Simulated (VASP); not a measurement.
# LaGa2 (P6/mmm) in VASP: notebook

The runs below take LaGa2 through single point, with r2SCAN.

All numbers are computed with VASP 6.6.1; they aren't measurements. Logs are shortened: lines on timing, memory, paths and dates and some standing lists are left out, and cuts for length are marked.

**1. The cell of the first run**

It takes space group P6/mmm (No. 191, hexagonal). The conventional cell has a = 4.284 Å, b = 4.284 Å, c = 4.379 Å, α = 90.00°, β = 90.00°, γ = 120.00°. Within 4.4 Å of La (site symmetry 6/mmm) lie 12 Ga at 3.30 Å and 8 La at 4.28 to 4.38 Å. Within 3.4 Å of Ga (site symmetry -6m2) lie 3 Ga at 2.47 Å and 6 La at 3.30 Å.

**2. Single point, r2SCAN**

POSCAR reads:

```
LaGa2
1.0
    4.2836957626      0.0000000000      0.0000000000
   -2.1418478813      3.7097896060      0.0000000000
    0.0000000000      0.0000000000      4.3788890018
La Ga
1 2
Direct
    0.0000000000      0.0000000000      0.0000000000
    0.3333333333      0.6666666667      0.5000000000
    0.6666666667      0.3333333333      0.5000000000
```

INCAR.step1 reads:

```
SYSTEM = LaGa2
  PREC = Accurate
  ENCUT = 520
  ISMEAR = -1
  SIGMA = 0.1
  LREAL = .FALSE.
  LASPH = .TRUE.
  NELM = 60
  NBANDS = 26
  GGA = PE
  ALGO = Normal
  EDIFF = 1E-4
  LWAVE = .TRUE.
  LCHARG = .FALSE.
```

INCAR.step2 reads:

```
SYSTEM = LaGa2
  PREC = Accurate
  ENCUT = 520
  EDIFF = 1E-6
  ISMEAR = -1
  SIGMA = 0.1
  LREAL = .FALSE.
  LASPH = .TRUE.
  NELM = 60
  ALGO = Normal
  ISIF = 2
  LWAVE = .FALSE.
  LCHARG = .TRUE.
  METAGGA = R2SCAN
  LMIXTAU = .TRUE.
  LELF = .TRUE.
  LVHAR = .TRUE.
  NBANDS = 26
  ISTART = 1
```

KPOINTS reads:

```
Automatic mesh
0
G
  8 8 7
  0 0 0
```

Potentials or basis: VASP PAW PBE potentials, release 64 (La, Ga_d).

Run with:

```bash
$ cat potpaw_PBE.64/La/POTCAR potpaw_PBE.64/Ga_d/POTCAR > POTCAR
$ cp INCAR.step1 INCAR
$ mpirun -np 1 vasp_std > vasp.out
$ cp INCAR.step2 INCAR
$ mpirun -np 1 vasp_std > vasp.out
```

OUTCAR:

```text
SYSTEM = LaGa2
   PREC = Accurate
   ENCUT = 520
   EDIFF = 1E-6
   ISMEAR = -1
   LREAL = .FALSE.
   LASPH = .TRUE.
   NELM = 60
   ISIF = 2
   METAGGA = R2SCAN
   ISTART = 1

 ion  position               nearest neighbor table
   1  0.000  0.000  0.000-
   2  0.333  0.667  0.500-   3 2.47   3 2.47   3 2.47
   3  0.667  0.333  0.500-   2 2.47   2 2.47   2 2.47

  LATTYP: Found a hexagonal cell.
 ALAT       =     4.2836957626
 C/A-ratio  =     1.0222222222

  Lattice vectors:

 A1 = (   4.2836957626,   0.0000000000,   0.0000000000)
 A2 = (  -2.1418478813,   3.7097896060,   0.0000000000)
 A3 = (   0.0000000000,   0.0000000000,   4.3788890018)

Analysis of symmetry for initial positions (statically):
=====================================================================
 Subroutine PRICEL returns:
 Original cell was already a primitive cell.

 Routine SETGRP: Setting up the symmetry group for a
 hexagonal supercell.

 Subroutine GETGRP returns: Found 24 space group operations
 (whereof 24 operations were pure point group operations)
 out of a pool of 24 trial point group operations.

The static configuration has the point symmetry D_6h.

Analysis of symmetry for dynamics (positions and initial velocities):
=====================================================================
 Subroutine PRICEL returns:
 Original cell was already a primitive cell.

 Routine SETGRP: Setting up the symmetry group for a
 hexagonal supercell.

 Subroutine GETGRP returns: Found 24 space group operations
 (whereof 24 operations were pure point group operations)
 out of a pool of 24 trial point group operations.

The dynamic configuration has the point symmetry D_6h.

 Subroutine INISYM returns: Found 24 space group operations
 (whereof 24 operations are pure point group operations),
 and found     1 'primitive' translations

----------------------------------------------------------------------------------------

                                     Primitive cell

  volume of cell :      69.5876

  direct lattice vectors                    reciprocal lattice vectors
[... 80 lines left out ...]
   PREC   = accura    normal or accurate (medium, high low for compatibility)
   ISTART =      1    job   : 0-new  1-cont  2-samecut
   ICHARG =      0    charge: 1-file 2-atom 10-const
   ISPIN  =      1    spin polarized calculation?
   LNONCOLLINEAR =      F non collinear calculations
   LSORBIT =      F    spin-orbit coupling
   LASPH  =      T    aspherical Exc in radial PAW
   ENCUT  =  520.0 eV  38.22 Ry    6.18 a.u.   7.96  7.96  8.14*2*pi/ulx,y,z
   NELM   =     60;   NELMIN=  2; NELMDL=  0     # of ELM steps
   EDIFF  = 0.1E-05   stopping-criterion for ELM
   LREAL  =      F    real-space projection
   EDIFFG = 0.1E-04   stopping-criterion for IOM
   NSW    =      0    number of steps for IOM
   IBRION =     -1    ionic relax: 0-MD 1-quasi-New 2-CG
   NFREE  =      0    steps in history (QN), initial steepest desc. (CG)
   ISIF   =      2    stress and relaxation
   ISYM   =      2    0-nonsym 1-usesym 2-fastsym
   POTIM  = 0.5000    time-step for ionic-motion
   TEBEG  =    0.0;   TEEND  =   0.0 temperature during run
   PSTRESS=    0.0 pullay stress
   NELECT =      37.0000    total number of electrons
   NUPDOWN=      -1.0000    fix difference up-down
   EMIN   =  10.00;   EMAX   =-10.00  energy-range for DOS
   EFERMI =   0.00;   METHOD = LEGACY
   ISMEAR =    -1;   SIGMA  =   0.10  broadening in eV -4-tet -1-fermi 0-gaus
   EFERMI_NEDOS =   21; number of points for ismear=-14 and -15
   IALGO  =     38    algorithm
   IMIX   =      4    mixing-type and parameters
     AMIX     =   0.40;   BMIX     =  1.00
     AMIX_MAG =   1.60;   BMIX_MAG =  1.00
  volume/ion in A,a.u.               =      23.20       156.53
  Fermi-wavevector in a.u.,A,eV,Ry     =   1.326269  2.506284 23.932487  1.758988
  Thomas-Fermi vector in A             =   2.455668
   LORBIT       =      0    0 simple, 1 ext, 2 COOP (PROOUT), +10 PAW based schemes
   METAGGA = R2SCAN    functional components
   LHFCALC =     F    Hartree Fock is set to
   AEXX    =    0.0000 exact exchange contribution
   IVDW    =     0    specifies the selected vdW correction
   LEPSILON=     F    determine dielectric tensor
   LRPA    =     F    only Hartree local field effects (RPA)
 non-spin polarized calculation
  energy-cutoff  :      520.00
  volume of cell :       69.59
 maximum number of plane-waves:      1894
 NGX is ok and might be reduce to    32
   NGX = 15   NGY = 15   NGZ = 17

 number of electron      37.0000011 magnetization

 Free energy of the ion-electron system (eV)
  ---------------------------------------------------
  ext. energy  EPLUGINS =         0.00000000
  ---------------------------------------------------
  free energy    TOTEN  =       -55.11069415 eV

  energy without entropy =      -55.06602832  energy(sigma->0) =      -55.08836123

 E-fermi :   6.8805     XC(G=0): -11.4115

 val. band max:        6.8780879136   @ k =   0.2500   0.1250   0.2857
 cond. band min:       6.9931543188   @ k =   0.2500   0.0000   0.1429
 fundamental gap:      0.1150664052
 Fermi energy:         6.8804503018

 k-point     1 :       0.0000    0.0000    0.0000
  band No.  band energies     occupation
      1     -26.7776      2.00000
      2     -10.0984      2.00000
      3      -9.9019      2.00000
      4      -9.9019      2.00000
      5      -8.1563      2.00000
      6      -8.0821      2.00000
[... 685 lines left out ...]
     25       9.6514      0.00000
     26       9.6557      0.00000

 [... further k-points ...]

------------------------ aborting loop because EDIFF is reached ----------------------------------------

  FORCE on cell =-STRESS in cart. coord.  units (eV):
  Direction    XX          YY          ZZ          XY          YZ          ZX
  --------------------------------------------------------------------------------------
  -------------------------------------------------------------------------------------
  Total        0.6336154      0.6336154      1.4158418      0.0000000      0.0000000      0.0000000
  in kB       14.5882917     14.5882937     32.5981885      0.0000000      0.0000000      0.0000000
  external PRESSURE =      20.5915913 kB  Pullay stress =       0.0000000 kB

 VOLUME and BASIS-vectors are now :
 -----------------------------------------------------------------------------
  energy-cutoff  :      520.00
  volume of cell :       69.59
      direct lattice vectors                 reciprocal lattice vectors
     4.283695763  0.000000000  0.000000000     0.233443282  0.134778533  0.000000000
    -2.141847881  3.709789606  0.000000000     0.000000000  0.269557066  0.000000000
     0.000000000  0.000000000  4.378889002     0.000000000  0.000000000  0.228368429

 POSITION                                       TOTAL-FORCE (eV/Angst)
 -----------------------------------------------------------------------------------
      0.00000      0.00000      0.00000         0.000000      0.000000      0.000000
     -0.00000      2.47319      2.18944        -0.000000      0.000000      0.000000
      2.14185      1.23660      2.18944         0.000000      0.000000      0.000000
 -----------------------------------------------------------------------------------
    total drift:                               -0.000000      0.000000     -0.000000

  FREE ENERGIE OF THE ION-ELECTRON SYSTEM (eV)
  ---------------------------------------------------
  free  energy   TOTEN  =       -55.1106941512 eV

  energy  without entropy=      -55.0660283163  energy(sigma->0) =      -55.08836123
```

OUTCAR.step1:

```text
SYSTEM = LaGa2
   PREC = Accurate
   ENCUT = 520
   ISMEAR = -1
   LREAL = .FALSE.
   LASPH = .TRUE.
[... 921 lines left out ...]
      0.00000      0.00000      0.00000         0.000000      0.000000      0.000000
     -0.00000      2.47319      2.18944         0.000000      0.000000      0.000000
      2.14185      1.23660      2.18944        -0.000000      0.000000      0.000000
 -----------------------------------------------------------------------------------
    total drift:                                0.000000      0.000000      0.000000

  FREE ENERGIE OF THE ION-ELECTRON SYSTEM (eV)
  ---------------------------------------------------
  free  energy   TOTEN  =       -12.8170330791 eV

  energy  without entropy=      -12.7631122808  energy(sigma->0) =      -12.79007268
```

OSZICAR.step1:

```text
N       E                     dE             d eps       ncg     rms          rms(c)
DAV:   1     0.277757041436E+03    0.27776E+03   -0.15965E+04  2168   0.242E+03
DAV:   2     0.289211915545E+02   -0.24884E+03   -0.23697E+03  2488   0.395E+02
DAV:   3    -0.975480810704E+01   -0.38676E+02   -0.37356E+02  2562   0.156E+02
DAV:   4    -0.127727664906E+02   -0.30180E+01   -0.28054E+01  3750   0.368E+01
DAV:   5    -0.129037235252E+02   -0.13096E+00   -0.13070E+00  3144   0.645E+00    0.341E+00
DAV:   6    -0.128252661068E+02    0.78457E-01   -0.35257E-01  3276   0.752E+00    0.186E+00
DAV:   7    -0.128169645758E+02    0.83015E-02   -0.11343E-01  3326   0.310E+00    0.516E-01
DAV:   8    -0.128170365194E+02   -0.71944E-04   -0.15205E-02  3286   0.126E+00    0.128E-01
DAV:   9    -0.128170269272E+02    0.95921E-05   -0.14017E-03  3382   0.326E-01    0.542E-02
DAV:  10    -0.128170330791E+02   -0.61519E-05   -0.10713E-04  1806   0.132E-01
   1 F= -.12817033E+02 E0= -.12790073E+02  d E =-.539208E-01
```

It took 4.1 min on 1 thread of Intel Xeon 8259CL, shared host; peak memory 0.25 GiB.

Results:

```
Free energy            : -55.1107 eV
Pressure               : 2.1 GPa
Band gap on the k mesh : zero (an odd number of electrons rules out a gap without spin polarisation)
```

Stress tensor (GPa, compression positive):
```
1.46 0.00 0.00
0.00 1.46 0.00
0.00 0.00 3.26
```

Caveat: the PAW data sets were made with another functional, which shifts forces and pressure a little; spin-orbit coupling is left out, which moves the levels of the heavy elements.

**3. Single point, r2SCAN**

This run uses another cell than the first one, of 23.79 Å³/atom.

POSCAR reads:

```
LaGa2
1.0
    4.3200000000      0.0000000000      0.0000000000
   -2.1600000000      3.7412300000      0.0000000000
    0.0000000000      0.0000000000      4.4160000000
La Ga
1 2
Direct
    0.0000000000      0.0000000000      0.0000000000
    0.3333333333      0.6666666667      0.5000000000
    0.6666666667      0.3333333333      0.5000000000
```

INCAR.step1 reads:

```
PREC = Accurate ; ENCUT = 520
ISMEAR = -1 ; SIGMA = 0.1
LREAL = F ; LASPH = T
NELM = 60 ; NBANDS = 26
GGA = PE ; ALGO = Normal
EDIFF = 1E-4 ; LWAVE = T
LCHARG = F
```

INCAR.step2 reads:

```
PREC = Accurate ; ENCUT = 520
EDIFF = 1E-6 ; ISMEAR = -1
SIGMA = 0.1 ; LREAL = F
LASPH = T ; NELM = 60
ALGO = Normal ; ISIF = 2
LWAVE = F ; LCHARG = T
METAGGA = R2SCAN ; LMIXTAU = T
LELF = T ; LVHAR = T
NBANDS = 26 ; ISTART = 1
```

KPOINTS reads:

```
Automatic mesh
0
Gamma
  8 8 7
```

Potentials or basis: VASP PAW PBE potentials, release 64 (La, Ga_d).

Run with:

```bash
$ cat potpaw_PBE.64/La/POTCAR potpaw_PBE.64/Ga_d/POTCAR > POTCAR
$ cp INCAR.step1 INCAR
$ mpirun -np 1 vasp_std > vasp.out
$ cp INCAR.step2 INCAR
$ mpirun -np 1 vasp_std > vasp.out
```

OUTCAR:

```text
PREC = Accurate
   ENCUT = 520
   EDIFF = 1E-6
   ISMEAR = -1
   LREAL = F
   LASPH = T
   NELM = 60
   ISIF = 2
   METAGGA = R2SCAN
   ISTART = 1

 ion  position               nearest neighbor table
   1  0.000  0.000  0.000-
   2  0.333  0.667  0.500-   3 2.49   3 2.49   3 2.49
   3  0.667  0.333  0.500-   2 2.49   2 2.49   2 2.49

  LATTYP: Found a hexagonal cell.
 ALAT       =     4.3200000000
 C/A-ratio  =     1.0222222222

  Lattice vectors:

 A1 = (   4.3200000000,   0.0000000000,   0.0000000000)
 A2 = (  -2.1600000000,   3.7412300000,   0.0000000000)
 A3 = (   0.0000000000,   0.0000000000,   4.4160000000)

Analysis of symmetry for initial positions (statically):
=====================================================================
 Subroutine PRICEL returns:
 Original cell was already a primitive cell.

 Routine SETGRP: Setting up the symmetry group for a
 hexagonal supercell.

 Subroutine GETGRP returns: Found 24 space group operations
 (whereof 24 operations were pure point group operations)
 out of a pool of 24 trial point group operations.
[... 160 lines left out ...]
  free energy    TOTEN  =       -55.12209684 eV

  energy without entropy =      -55.07744002  energy(sigma->0) =      -55.09976843

 E-fermi :   6.6685     XC(G=0): -11.2809

 val. band max:        6.6683435309   @ k =   0.2500   0.1250   0.2857
 cond. band min:       6.7788654755   @ k =   0.2500  -0.0000   0.1429
 fundamental gap:      0.1105219446
 Fermi energy:         6.6685011581

 k-point     1 :       0.0000    0.0000    0.0000
  band No.  band energies     occupation
      1     -27.0951      2.00000
      2     -10.3993      2.00000
      3     -10.2143      2.00000
      4     -10.2143      2.00000
      5      -8.3618      2.00000
      6      -8.2941      2.00000
[... 685 lines left out ...]
     25       9.3162      0.00000
     26       9.3219      0.00000

 [... further k-points ...]

------------------------ aborting loop because EDIFF is reached ----------------------------------------

  FORCE on cell =-STRESS in cart. coord.  units (eV):
  Direction    XX          YY          ZZ          XY          YZ          ZX
  --------------------------------------------------------------------------------------
  -------------------------------------------------------------------------------------
  Total       -0.3069351     -0.3069352      0.6819091      0.0000000     -0.0000000      0.0000000
  in kB       -6.8901699     -6.8901709     15.3076975      0.0000000     -0.0000000      0.0000000
  external PRESSURE =       0.5091189 kB  Pullay stress =       0.0000000 kB

 VOLUME and BASIS-vectors are now :
 -----------------------------------------------------------------------------
  energy-cutoff  :      520.00
  volume of cell :       71.37
      direct lattice vectors                 reciprocal lattice vectors
     4.320000000  0.000000000  0.000000000     0.231481481  0.133645887  0.000000000
    -2.160000000  3.741230000  0.000000000     0.000000000  0.267291773  0.000000000
     0.000000000  0.000000000  4.416000000     0.000000000  0.000000000  0.226449275

 POSITION                                       TOTAL-FORCE (eV/Angst)
 -----------------------------------------------------------------------------------
      0.00000      0.00000      0.00000         0.000000      0.000000      0.000000
     -0.00000      2.49415      2.20800        -0.000000      0.000000     -0.000000
      2.16000      1.24708      2.20800         0.000000      0.000000      0.000000
 -----------------------------------------------------------------------------------
    total drift:                                0.000000      0.000000      0.000000

  FREE ENERGIE OF THE ION-ELECTRON SYSTEM (eV)
  ---------------------------------------------------
  free  energy   TOTEN  =       -55.1220968443 eV

  energy  without entropy=      -55.0774400168  energy(sigma->0) =      -55.09976843
```

OUTCAR.step1:

```text
PREC = Accurate
   ENCUT = 520
   ISMEAR = -1
   LREAL = F
   LASPH = T
[... 920 lines left out ...]
      0.00000      0.00000      0.00000        -0.000000      0.000000      0.000000
     -0.00000      2.49415      2.20800         0.000000      0.000000     -0.000000
      2.16000      1.24708      2.20800        -0.000000      0.000000      0.000000
 -----------------------------------------------------------------------------------
    total drift:                                0.000000      0.000000      0.000000

  FREE ENERGIE OF THE ION-ELECTRON SYSTEM (eV)
  ---------------------------------------------------
  free  energy   TOTEN  =       -12.8384988397 eV

  energy  without entropy=      -12.7849848319  energy(sigma->0) =      -12.81174184
```

OSZICAR.step1:

```text
N       E                     dE             d eps       ncg     rms          rms(c)
DAV:   1     0.280835588960E+03    0.28084E+03   -0.15952E+04  2112   0.240E+03
DAV:   2     0.307654461255E+02   -0.25007E+03   -0.23697E+03  2436   0.400E+02
DAV:   3    -0.930058858565E+01   -0.40066E+02   -0.38619E+02  2446   0.159E+02
DAV:   4    -0.127768955486E+02   -0.34763E+01   -0.33295E+01  3762   0.398E+01
DAV:   5    -0.129180190263E+02   -0.14112E+00   -0.14085E+00  3084   0.660E+00    0.332E+00
DAV:   6    -0.128457242541E+02    0.72295E-01   -0.35011E-01  3352   0.725E+00    0.181E+00
DAV:   7    -0.128384223560E+02    0.73019E-02   -0.11522E-01  3312   0.303E+00    0.507E-01
DAV:   8    -0.128385397607E+02   -0.11740E-03   -0.13909E-02  3382   0.115E+00    0.131E-01
DAV:   9    -0.128384943157E+02    0.45445E-04   -0.14208E-03  3356   0.305E-01    0.563E-02
DAV:  10    -0.128384988397E+02   -0.45240E-05   -0.10387E-04  1876   0.126E-01
   1 F= -.12838499E+02 E0= -.12811742E+02  d E =-.535140E-01
```

Run time: 7 min. Hardware: 1 thread of Intel Xeon 8259CL, shared host; peak memory 0.25 GiB.

Results:

```
Free energy            : -55.1221 eV
Pressure               : 0.1 GPa
Band gap on the k mesh : zero (an odd number of electrons rules out a gap without spin polarisation)
```

Levels at points of the mesh, in eV from the Fermi level:
| k point | band 17 | band 18 | band 19 | band 20 | band 21 | band 22 |
| --- | --- | --- | --- | --- | --- | --- |
| (0.00, 0.00, 0.00) | -0.76 | -0.18 | -0.12 | 0.51 | 2.16 | 2.16 |
| (0.50, 0.00, 0.00) | -1.08 | -0.94 | -0.64 | 1.72 | 2.27 | 2.44 |

Caveat: the PAW data sets were made with another functional, which shifts forces and pressure a little; spin-orbit coupling is left out, which moves the levels of the heavy elements.

The gap in the log of VASP goes by the Fermi energy; the results here count the filled bands.